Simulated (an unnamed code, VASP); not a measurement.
# TiO2 (Rutile) in two plane-wave programs

Wanted: the spread between two codes on one cell, functional and k mesh. The cell is taken from a series of runs on this material, whose earlier steps may have relaxed, scaled, displaced or heated it; both programs get it as it stands.

Calculated with the unnamed code; plane waves, with VASP 6.6.1 beside it; PBE.

**1. Starting point**

It takes space group P4_2/mnm (No. 136, tetragonal). Conventional cell: a = 4.592 Å, b = 4.592 Å, c = 2.898 Å, α = 90.00°, β = 90.00°, γ = 90.00°. Ti has 6 O at 1.93 to 1.97 Å nearest. O has 3 Ti at 1.93 to 1.97 Å nearest. Farther neighbours and most contacts between anions are not listed.

Coordinates:

```xyz
6
Lattice="4.5922 0.0000 0.0000 0.0000 4.5922 0.0000 0.0000 0.0000 2.8983" Properties=species:S:1:pos:R:3 pbc="T T T"
Ti    0.0000    0.0000    0.0000
Ti    2.2961    2.2961    1.4491
O     1.3927    1.3927    0.0000
O     0.9034    3.6888    1.4491
O     3.1995    3.1995    0.0000
O     3.6888    0.9034    1.4491
```

**2. VASP: single point, PBE, pair 1**

A single point takes one fixed geometry, so differences don't come from the geometry; what else differs is listed under the comparison.

Lines of VASP's logs that name or quote its potential files are left out.

File INCAR:

```
SYSTEM = TiO2
PREC = Accurate
ENCUT = 600
EDIFF = 1E-06
NELM = 120
ISMEAR = -1
SIGMA = 0.02
LREAL = .FALSE.
ALGO = Normal
GGA = PE
NBANDS = 30
LASPH = .TRUE.
LORBIT = 11
LWAVE = .FALSE.
LCHARG = .FALSE.
ISIF = 2
GGA_COMPAT = .FALSE.
EFERMI = MIDGAP
KPAR = 2
```

File POSCAR:

```
TiO2
1.0
    4.5922000000      0.0000000000      0.0000000000
    0.0000000000      4.5922000000      0.0000000000
    0.0000000000      0.0000000000      2.8982520000
Ti O
2 4
Direct
    0.0000000000      0.0000000000      0.0000000000
    0.5000000000      0.5000000000      0.5000000000
    0.3032846056      0.3032846056      0.0000000000
    0.1967153944      0.8032846056      0.5000000000
    0.6967153944      0.6967153944      0.0000000000
    0.8032846056      0.1967153944      0.5000000000
```

File KPOINTS:

```
Automatic mesh
0
Gamma
6 6 8
0 0 0
```

PAW data sets: Ti_sv and O (PBE family, release 64).

The run is started by

```sh
> mpirun -np 2 vasp_std
```

Numbers of over 12 decimals in the logs are rounded to 6 here.

Log:

```text
[banner, memory and clock lines left out]
running    2 mpi-ranks, on    1 nodes
 distrk:  each k-point on    1 cores,    2 groups
 distr:  one band on    1 cores,    1 groups

 POSCAR found type information on POSCAR TiO
 POSCAR found :  2 types and       6 ions
 LDA part: xc-table for (Slater+PW92), standard interpolation
 POSCAR, INCAR and KPOINTS ok, starting setup
 FFT: planning ... GRIDC
 FFT: planning ... GRID_SOFT
 FFT: planning ... GRID
 WAVECAR not read
 entering main loop
       N       E                     dE             d eps       ncg     rms          rms(c)
DAV:   1     0.705806491475E+03    0.70581E+03   -0.26940E+04  3000   0.209E+03
DAV:   2     0.546320772753E+02   -0.65117E+03   -0.61764E+03  3154   0.587E+02
DAV:   3    -0.652001911501E+02   -0.11983E+03   -0.11455E+03  4480   0.217E+02
DAV:   4    -0.705353506714E+02   -0.53352E+01   -0.53280E+01  4172   0.478E+01
DAV:   5    -0.707417690162E+02   -0.20642E+00   -0.20636E+00  4130   0.784E+00    0.323E+01
DAV:   6    -0.539624313424E+02    0.16779E+02   -0.99973E+01  3662   0.985E+01    0.115E+01
DAV:   7    -0.537484588525E+02    0.21397E+00   -0.14441E+01  3632   0.323E+01    0.857E+00
DAV:   8    -0.536883744208E+02    0.60084E-01   -0.32345E+00  3530   0.181E+01    0.379E+00
DAV:   9    -0.535629861735E+02    0.12539E+00   -0.85136E-01  3522   0.861E+00    0.103E+00
DAV:  10    -0.535722290523E+02   -0.92429E-02   -0.80933E-02  3828   0.227E+00    0.497E-01
DAV:  11    -0.535684760817E+02    0.37530E-02   -0.17773E-02  3920   0.102E+00    0.585E-02
DAV:  12    -0.535686377770E+02   -0.16170E-03   -0.16681E-03  3402   0.464E-01    0.126E-01
DAV:  13    -0.535684872908E+02    0.15049E-03   -0.49366E-04  3514   0.241E-01    0.170E-02
DAV:  14    -0.535684919568E+02   -0.46659E-05   -0.59051E-05  4208   0.659E-02    0.155E-02
DAV:  15    -0.535684912961E+02    0.66063E-06   -0.13946E-05  3806   0.408E-02    0.222E-03
DAV:  16    -0.535684912635E+02    0.32641E-07   -0.33983E-07  1590   0.683E-03
   1 F= -.53568491E+02 E0= -.53568491E+02  d E =-.504511E-22
```

Hardware: 2 MPI ranks of AMD EPYC 9R45 (Zen 5), shared host.

OUTCAR, selected parts (step 2):

```text
ion  position               nearest neighbor table
   1  0.000  0.000  0.000-   4 1.93   6 1.93   4 1.93   6 1.93   5 1.97   3 1.97
   2  0.500  0.500  0.500-   3 1.93   5 1.93   3 1.93   5 1.93   4 1.97   6 1.97
   3  0.303  0.303  0.000-   2 1.93   2 1.93   1 1.97
   4  0.197  0.803  0.500-   1 1.93   1 1.93   2 1.97
   5  0.697  0.697  0.000-   2 1.93   2 1.93   1 1.97
   6  0.803  0.197  0.500-   1 1.93   1 1.93   2 1.97

  LATTYP: Found a simple tetragonal cell.
 ALAT       =     4.5922000000
 C/A-ratio  =     0.6311249510

 Subroutine GETGRP returns: Found 16 space group operations
 (whereof  8 operations were pure point group operations)

The static configuration has the point symmetry D_2h.
 The point group associated with its full space group is D_4h.

 Found     50 irreducible k-points:

   k-points           NKPTS =     50   k-points in BZ     NKDIM =     50   number of bands    NBANDS=     30

   dimension x,y,z NGX =    40 NGY =   40 NGZ =   24
   dimension x,y,z NGXF=    80 NGYF=   80 NGZF=   48

   ENCUT  =  600.0 eV  44.10 Ry    6.64 a.u.   9.17  9.17  5.79*2*pi/ulx,y,z

   NELECT =      48.0000    total number of electrons

 k-points in reciprocal lattice and weights: Automatic mesh
   0.00000000  0.00000000  0.00000000       0.003
   0.16666667  0.00000000  0.00000000       0.014
   0.33333333  0.00000000  0.00000000       0.014
   0.50000000  0.00000000  0.00000000       0.007
   0.16666667  0.16666667  0.00000000       0.014
   0.33333333  0.16666667  0.00000000       0.028
   0.50000000  0.16666667  0.00000000       0.014
   0.33333333  0.33333333  0.00000000       0.014
   0.50000000  0.33333333  0.00000000       0.014
[...]
0.50000000  0.33333333  0.50000000       0.014
   0.50000000  0.50000000  0.50000000       0.003

 average (electrostatic) potential at core
       1 -75.8928       2 -75.8928       3 -69.1256       4 -69.1256       5 -69.1256
       6 -69.1256

 E-fermi :   5.9727

 k-point     1 :       0.0000    0.0000    0.0000
  band No.  band energies     occupation
    ...
     20       3.1643      2.00000
     21       4.3987      2.00000
     22       4.5632      2.00000
     23       4.5632      2.00000
     24       5.0297      2.00000
     25       6.9157      0.00000
     26       7.1664      0.00000
     27       7.5541      0.00000
     28       7.6659      0.00000
     29       7.6659      0.00000
    ...

 k-point     2 :       0.1667    0.0000    0.0000
  band No.  band energies     occupation
    ...
     20       3.1744      2.00000
     21       4.0536      2.00000
     22       4.2241      2.00000
     23       4.3421      2.00000
     24       4.9363      2.00000
     25       7.0730      0.00000
     26       7.3744      0.00000
     27       7.7616      0.00000
     28       7.7780      0.00000
     29       7.8207      0.00000
    ...

 k-point     3 :       0.3333    0.0000    0.0000
  band No.  band energies     occupation
    ...
     20       2.9728      2.00000
     21       3.2529      2.00000
     22       3.8432      2.00000
     23       4.1298      2.00000
     24       4.6336      2.00000
     25       7.3749      0.00000
     26       7.6156      0.00000
     27       8.0283      0.00000
     28       8.1004      0.00000
     29       8.2202      0.00000
    ...

  Total        3.5625070      3.5625070      6.0080246      0.0000000      0.0000000      0.0000000
  in kB       93.3874633     93.3874633    157.4941959      0.0000000      0.0000000      0.0000000
  external PRESSURE =     114.7563742 kB  Pullay stress =       0.0000000 kB

  energy-cutoff  :      600.00
  volume of cell :       61.12
      direct lattice vectors                 reciprocal lattice vectors
     4.592200000  0.000000000  0.000000000     0.217760550  0.000000000  0.000000000
     0.000000000  4.592200000  0.000000000     0.000000000  0.217760550  0.000000000
     0.000000000  0.000000000  2.898252000     0.000000000  0.000000000  0.345035559

 POSITION                                       TOTAL-FORCE (eV/Angst)
 -----------------------------------------------------------------------------------
      0.00000      0.00000      0.00000         0.000000      0.000000      0.000000
      2.29610      2.29610      1.44913         0.000000      0.000000      0.000000
      1.39274      1.39274      0.00000        -0.019319     -0.019319      0.000000
      0.90336      3.68884      1.44913         0.019319     -0.019319      0.000000
      3.19946      3.19946      0.00000         0.019319      0.019319      0.000000
      3.68884      0.90336      1.44913        -0.019319      0.019319      0.000000
 -----------------------------------------------------------------------------------
    total drift:                                0.000000      0.000000     -0.000000

  FREE ENERGIE OF THE ION-ELECTRON SYSTEM (eV)
  ---------------------------------------------------
  free  energy   TOTEN  =       -53.5684912635 eV

  energy  without entropy=      -53.5684912635  energy(sigma->0) =      -53.56849126

 total charge
# of ion       s       p       d       tot
------------------------------------------
    1        2.229   6.319   1.750  10.297
    2        2.229   6.319   1.750  10.297
    3        1.571   3.516   0.000   5.087
    4        1.571   3.516   0.000   5.087
    5        1.571   3.516   0.000   5.087
    6        1.571   3.516   0.000   5.087
--------------------------------------------------
tot         10.742  26.701   3.499  40.941

[... 3 further parts left out ...]
```

The run ends at a pressure of 11.48 GPa, with forces up to 0.027 eV/Å.

**3. The unnamed code: single point, PBE, pair 1**

The unnamed code runs on its PAW soft_1 files.

The same cell, functional, mesh and smearing now go to the unnamed code, which takes its cutoff from its data sets.

File input.yaml:

```yaml
crystal:
  lattice:
    - [4.5922, 0.0, 0.0]
    - [0.0, 4.5922, 0.0]
    - [0.0, 0.0, 2.898252]
  atoms:
    - { symbol: Ti, position: [0.0, 0.0, 0.0] }
    - { symbol: Ti, position: [0.5, 0.5, 0.5] }
    - { symbol: O, position: [0.3032846056, 0.3032846056, 0.0] }
    - { symbol: O, position: [0.1967153944, 0.8032846056, 0.5] }
    - { symbol: O, position: [0.6967153944, 0.6967153944, 0.0] }
    - { symbol: O, position: [0.8032846056, 0.1967153944, 0.5] }
kpoints:
  mp_grid: { grid: [6, 6, 8] }
  band_path:
    path:
      - [0.0, 0.0, 0.0]
      - [0.0, 0.5, 0.0]
      - [0.5, 0.5, 0.0]
      - [0.0, 0.0, 0.5]
      - [0.0, 0.5, 0.5]
      - [0.5, 0.5, 0.5]
    npoints: 1
hamiltonian:
  xc: pbe
  pseudopotentials: { kind: paw, paw: { folder: soft_1 } }
scf:
  occupations: { method: fermi_dirac, width: 0.02 }
  n_extra_bands: 6
output:
  eigenvalues: true
  forces: true
  stress: true
```

The run is started by

```sh
> dft run input.yaml --threads 3 --pin off --max-ram 92160MiB --backend cuda --events-out ev --progress --plain --runs-dir out --devices 1 --max-vram 13GiB
```

Log:

```text
scf.n_extra_bands = 6 over 24 filled bands (N_el = 48.0): the run solves 30 bands
GPUs: using 1 of 1 available (devices: 1).
Engine: dft, x86_64-unknown-linux-gnu
Pseudopotentials: kind: paw
Pseudopotential: Ti, paw, valence charge 12, recommended cutoff 420 eV (normal), soft_1/Ti.paw
Pseudopotential: O, paw, valence charge 6, recommended cutoff 420 eV (normal), soft_1/O.paw
Functional definition: PBE
  parameter kappa = 0.804
  parameter beta = 0.066725
  exchange = pbe_x(kappa = kappa, mu = beta*pi^2/3)
  correlation = pbe_c(beta = beta)
device memory: the entry about to start is reckoned to put 1.9 GiB on a device that reports 46.8 GiB free (of which the cap on the GPU budget leaves the run 13.0 GiB)
GPU FFT provider: cuFFT
GPU libraries: cuBLAS 13.8.2, cuFFT 12.4.0, cuSOLVER 12.3.4
Crystal: 6 atoms, lattice volume = 61.119 Å³
Basis set: ecut = 420 eV, 1177 PW (Γ), exchange–correlation on 64×64×40 points (8 copies of the dense FFT grid, shifted against one another)
Bands: 30, of which v1, the nominal top of the filled ones, is band 24 counted from 1 (23 counted from 0)
Symmetry: 16 space group operations
Space group: P42/mnm (ITA 136), of the structure as read, at distance tolerance 3.9e-5 Å
k-points: 50 of 288
Non-local potential: Ti, projectors of the file, l = 0: 3, l = 1: 2, l = 2: 3, l = 3: 1
Non-local potential: O, projectors of the file, l = 0: 2, l = 1: 2, l = 2: 1
PAW form: soft (Blöchl's): semilocal exchange-correlation on the pseudo side does not see the compensation charge
PAW one-centre angular grid: Ti, 590 points (default); XC on 64 Gauss nodes
PAW one-centre angular grid: O, 110 points (default); XC on 64 Gauss nodes
Initial density: superposition of atomic densities (chi_scale 0.1, normalization cell, long waves kept (reshape's long-wave potential 0.00 eV rms))
Initial wavefunctions: pseudopotential atomic-orbital guess
GPU buffer pool allocated for 20480 grid points (all kernels)
GPU transforms: local potential and band sums: pruned to the plane-wave sphere, on 32×32×20
Functional: x = pbe(κ = 0.804, μ = 0.219515), c = pbe(β = 0.066725)
SCF iter   1: F=—  HF=-7277.500858 eV  |F-HF|=—  |Δ(HF+E_count)|=         —  Δρ=6.74e-2  dr2=2.67e0  ethr=3.10e-3  ⟨swp⟩=6.0  Hψ=5252  notcnv=0
preconditioner: auto → Resta (q_TF=auto, 2.621 Å⁻¹)  ε∞=8.4  [insulator: Δε(μ)=2.126 eV  Ē_g=9.845 eV  σ=0.020 eV  W_gap=1.00  n_scr=18 (ndim 8)  ℏωp=26.9 eV  f_vac=0.000  D(μ)=0.00/eV (n_scr^D=0)  ε∞_Penn≈8.4]
SCF iter   2: F=—  HF=-7277.243160 eV  |F-HF|=—  |Δ(HF+E_count)|=   2.58e-1  Δρ=3.50e-2  dr2=7.14e-1  ethr=3.10e-3  ⟨swp⟩=2.8  Hψ=2865  notcnv=0  defer=25
SCF iter   3: F=—  HF=-7277.207194 eV  |F-HF|=—  |Δ(HF+E_count)|=   3.60e-2  Δρ=8.44e-3  dr2=4.94e-2  ethr=1.49e-3  ⟨swp⟩=2.6  Hψ=2511  notcnv=0  defer=25
SCF iter   4: F=—  HF=-7277.216653 eV  |F-HF|=—  |Δ(HF+E_count)|=   9.46e-3  Δρ=2.04e-3  dr2=3.04e-3  ethr=1.03e-4  ⟨swp⟩=2.1  Hψ=2631  notcnv=0  defer=25
SCF iter   5: F=—  HF=-7277.218599 eV  |F-HF|=—  |Δ(HF+E_count)|=   1.95e-3  Δρ=3.89e-4  dr2=9.79e-5  ethr=6.33e-6  ⟨swp⟩=2.0  Hψ=2462  notcnv=0  defer=75
SCF iter   6: F=—  HF=-7277.218876 eV  |F-HF|=—  |Δ(HF+E_count)|=   2.77e-4  Δρ=1.09e-4  dr2=7.04e-6  ethr=2.04e-7  ⟨swp⟩=2.0  Hψ=2219  notcnv=0  defer=75
SCF iter   7: F=—  HF=-7277.218884 eV  |F-HF|=—  |Δ(HF+E_count)|=   7.69e-6  Δρ=2.93e-5  dr2=5.12e-7  ethr=1.47e-8  ⟨swp⟩=2.0  Hψ=2114  notcnv=0  defer=75
SCF iter   8: F=-7277.218885 eV  HF=-7277.218885 eV  |F-HF|=1.15e-8  |Δ(HF+E_count)|=   5.19e-7  Δρ=5.32e-6  dr2=1.15e-8  ethr=2.08e-10  ⟨swp⟩=7.6  Hψ=6147  notcnv=0
SCF 1 converged in 8 iterations: F = -7277.218885 eV  dr2 = 1.15e-8
  greatest PAW one-centre occupation: 0.999 electrons in one spin orbital (limit 2), on the Ti atom at site 1 (counted from 0), in its partial waves of l = 0
device memory: the entry about to start is reckoned to put 1.0 GiB on a device that reports 46.7 GiB free (of which the cap on the GPU budget leaves the run 13.0 GiB)
NSCF: frozen V_eff on 6 k-points
SCF converged after 8 iterations
Free energy (F): -7277.218885 eV
Harris-Foulkes:  -7277.218885 eV  (|F-HF|=1.15e-8)
Internal energy: -7277.218885 eV  (E = F + TS)
E sigma→0 (E₀):  -7277.218885 eV
Fermi energy:    10.277172 eV
--- Per-component energies (eV) ---
  E_band       = -380.973124
  E_kinetic    = 1236.071630
  E_local      = -3169.088186  (includes V_loc(G=0)·N_el)
  E_nonlocal   = 323.764681
  E_hartree    = 1201.129567
  E_xc         = -521.553575
  E_vxc        = -660.196639  (∫ρ·V_xc dr)
  E_paw        = -2730.843668  (= ΣΔE_a)
  E_vpaw       = -513.784353  (= ΣTr[D̂ρ^β])
  E_aug_tail   = 0.002911  (compensation charges beyond the density's cutoff)
  E_ewald      = -3616.702245
  E_smearing   = -0.000000  (= −TS)
  E_closure    = 0.000000  (closes the sum)
  Σ components = -7277.218885   (vs F -7277.218885, Δ=0.00e0)
--- Forces (eV/Å), atoms counted from 1 ---
  atom   1  Ti     0.00000000    -0.00000000     0.00000000
  atom   2  Ti    -0.00000000     0.00000000    -0.00000000
  atom   3  O     -0.00059363    -0.00059363    -0.00000000
  atom   4  O      0.00059363    -0.00059363    -0.00000000
  atom   5  O      0.00059363     0.00059363     0.00000000
  atom   6  O     -0.00059363     0.00059363     0.00000000
  max |Σ_I F_I| component: 3.47e-18 eV/Å
--- Stress (GPa, compression-positive) ---
        8.985932       0.000000       0.000000
        0.000000       8.985932       0.000000
        0.000000       0.000000      15.096712
  P = ⅓ Tr σ = 11.0229 GPa (110.229 kbar)
--- Band table (eV; the first three rows and the last of 50) ---
  k-point 0: bands = [... 20 lower, 8.7105, 8.8744, 8.8744, 9.3270, 11.2433, 11.4943, 11.8796, 11.9928, ... 2 higher]
  k-point 1: bands = [... 20 lower, 8.0489, 8.5628, 8.5628, 9.2603, 11.6464, 11.6716, 11.7675, 12.1759, ... 2 higher]
  k-point 2: bands = [... 20 lower, 7.5551, 7.8095, 7.8095, 8.8953, 11.6608, 11.9900, 12.3179, 12.5893, ... 2 higher]
  k-point 49: bands = [... 20 lower, 8.0234, 8.0234, 8.6620, 8.6620, 12.0472, 12.0472, 12.6248, 12.6248, ... 2 higher]
```

The job ended after 7.3 s (1 × NVIDIA H100 80GB HBM3 (shared by up to 6 runs) with 3 threads of AMD EPYC 7R13 (Zen 3), shared host; peak memory 0.92 GiB).

**4. Comparison**

Known differences besides the potentials themselves: the cutoff is 420 eV in the unnamed code and 600 eV in VASP. Total energies have different zeros and are not compared.

Compared:

```csv
quantity,unnamed code,VASP,difference
pressure (GPa),11.02,11.48,-0.45
gap on the k mesh (eV),1.916,1.886,+0.030
```

The largest component of a force difference here is 19 meV/Å. A gap on the mesh is an upper bound, since the band edges may lie between its points.

**5. The unnamed code: single point, PBE, pair 2**

A single point takes one fixed geometry, so differences don't come from the geometry; what else differs is listed under the comparison. The cell compared in this pair holds 62.37 Å³, against 61.12 Å³ for the pair before.

The cell is taken from a series of runs on this material, whose earlier steps may have relaxed, scaled, displaced or heated it; both programs get it as it stands.

input.yaml, the sections that differ from step 3:

```yaml
crystal:
  lattice:
    - [4.5922, 0.0, 0.0]
    - [0.0, 4.5922, 0.0]
    - [0.0, 0.0, 2.9574]
  atoms:
    - { symbol: Ti, position: [0.0, 0.0, 0.0] }
    - { symbol: Ti, position: [0.5, 0.5, 0.5] }
    - { symbol: O, position: [0.3042125292, 0.3042125292, 0.0] }
    - { symbol: O, position: [0.1957874708, 0.8042125292, 0.5] }
    - { symbol: O, position: [0.6957874708, 0.6957874708, 0.0] }
    - { symbol: O, position: [0.8042125292, 0.1957874708, 0.5] }
# kpoints, hamiltonian, scf, output: as in step 3
```

Log:

```text
[...]
GPUs: using 1 of 1 available (devices: 1).
[...]
GPU FFT provider: cuFFT
GPU libraries: cuBLAS 13.8.2, cuFFT 12.4.0, cuSOLVER 12.3.4
Crystal: 6 atoms, lattice volume = 62.367 Å³
Basis set: ecut = 420 eV, 1217 PW (Γ), exchange–correlation on 64×64×40 points (8 copies of the dense FFT grid, shifted against one another)
[...]
k-point 0: bands = [... 20 lower, 8.3808, 8.6352, 8.6352, 9.0822, 10.9558, 11.2444, 11.4854, 11.5867, ... 2 higher]
  k-point 1: bands = [... 20 lower, 7.7588, 8.3249, 8.3249, 8.9999, 11.3232, 11.3876, 11.3914, 11.7851, ... 2 higher]
  k-point 2: bands = [... 20 lower, 7.3026, 7.5951, 7.5951, 8.6050, 11.3232, 11.6304, 11.9173, 12.2181, ... 2 higher]
  k-point 49: bands = [... 20 lower, 7.7872, 7.7872, 8.4125, 8.4125, 11.6946, 11.6946, 12.2963, 12.2963, ... 2 higher]
[key lines of the parts left out:]
SCF converged after 8 iterations
Free energy (F): -7277.294570 eV
Fermi energy:    10.012546 eV
P = ⅓ Tr σ = 5.1539 GPa (51.539 kbar)
```

Elapsed: 7 s, on 1 × NVIDIA H100 80GB HBM3 (shared by up to 6 runs) with 3 threads of AMD EPYC 7R13 (Zen 3), shared host; peak memory 0.93 GiB.

For the pressure, step 4 gave 11.0; this run, with cell volume +2.0 %, gives 5.15 (-53 %).

(Continued in part 2 of 2.)

[Lines on the potential files, build, host, timing and source positions are cut from VASP's logs without a mark.]

[Logs are printed without paths, hosts, clocks, repeated set-up lines and the standing remarks that a program may print on its own settings, such as how far it seeks lower states.]

[Hosts, paths, dates, database ids (printed as entryN), source tags and the programs' standing remarks are cut or masked in the printed files.]

[VASP runs that did not converge can be left out without a line of their own.]
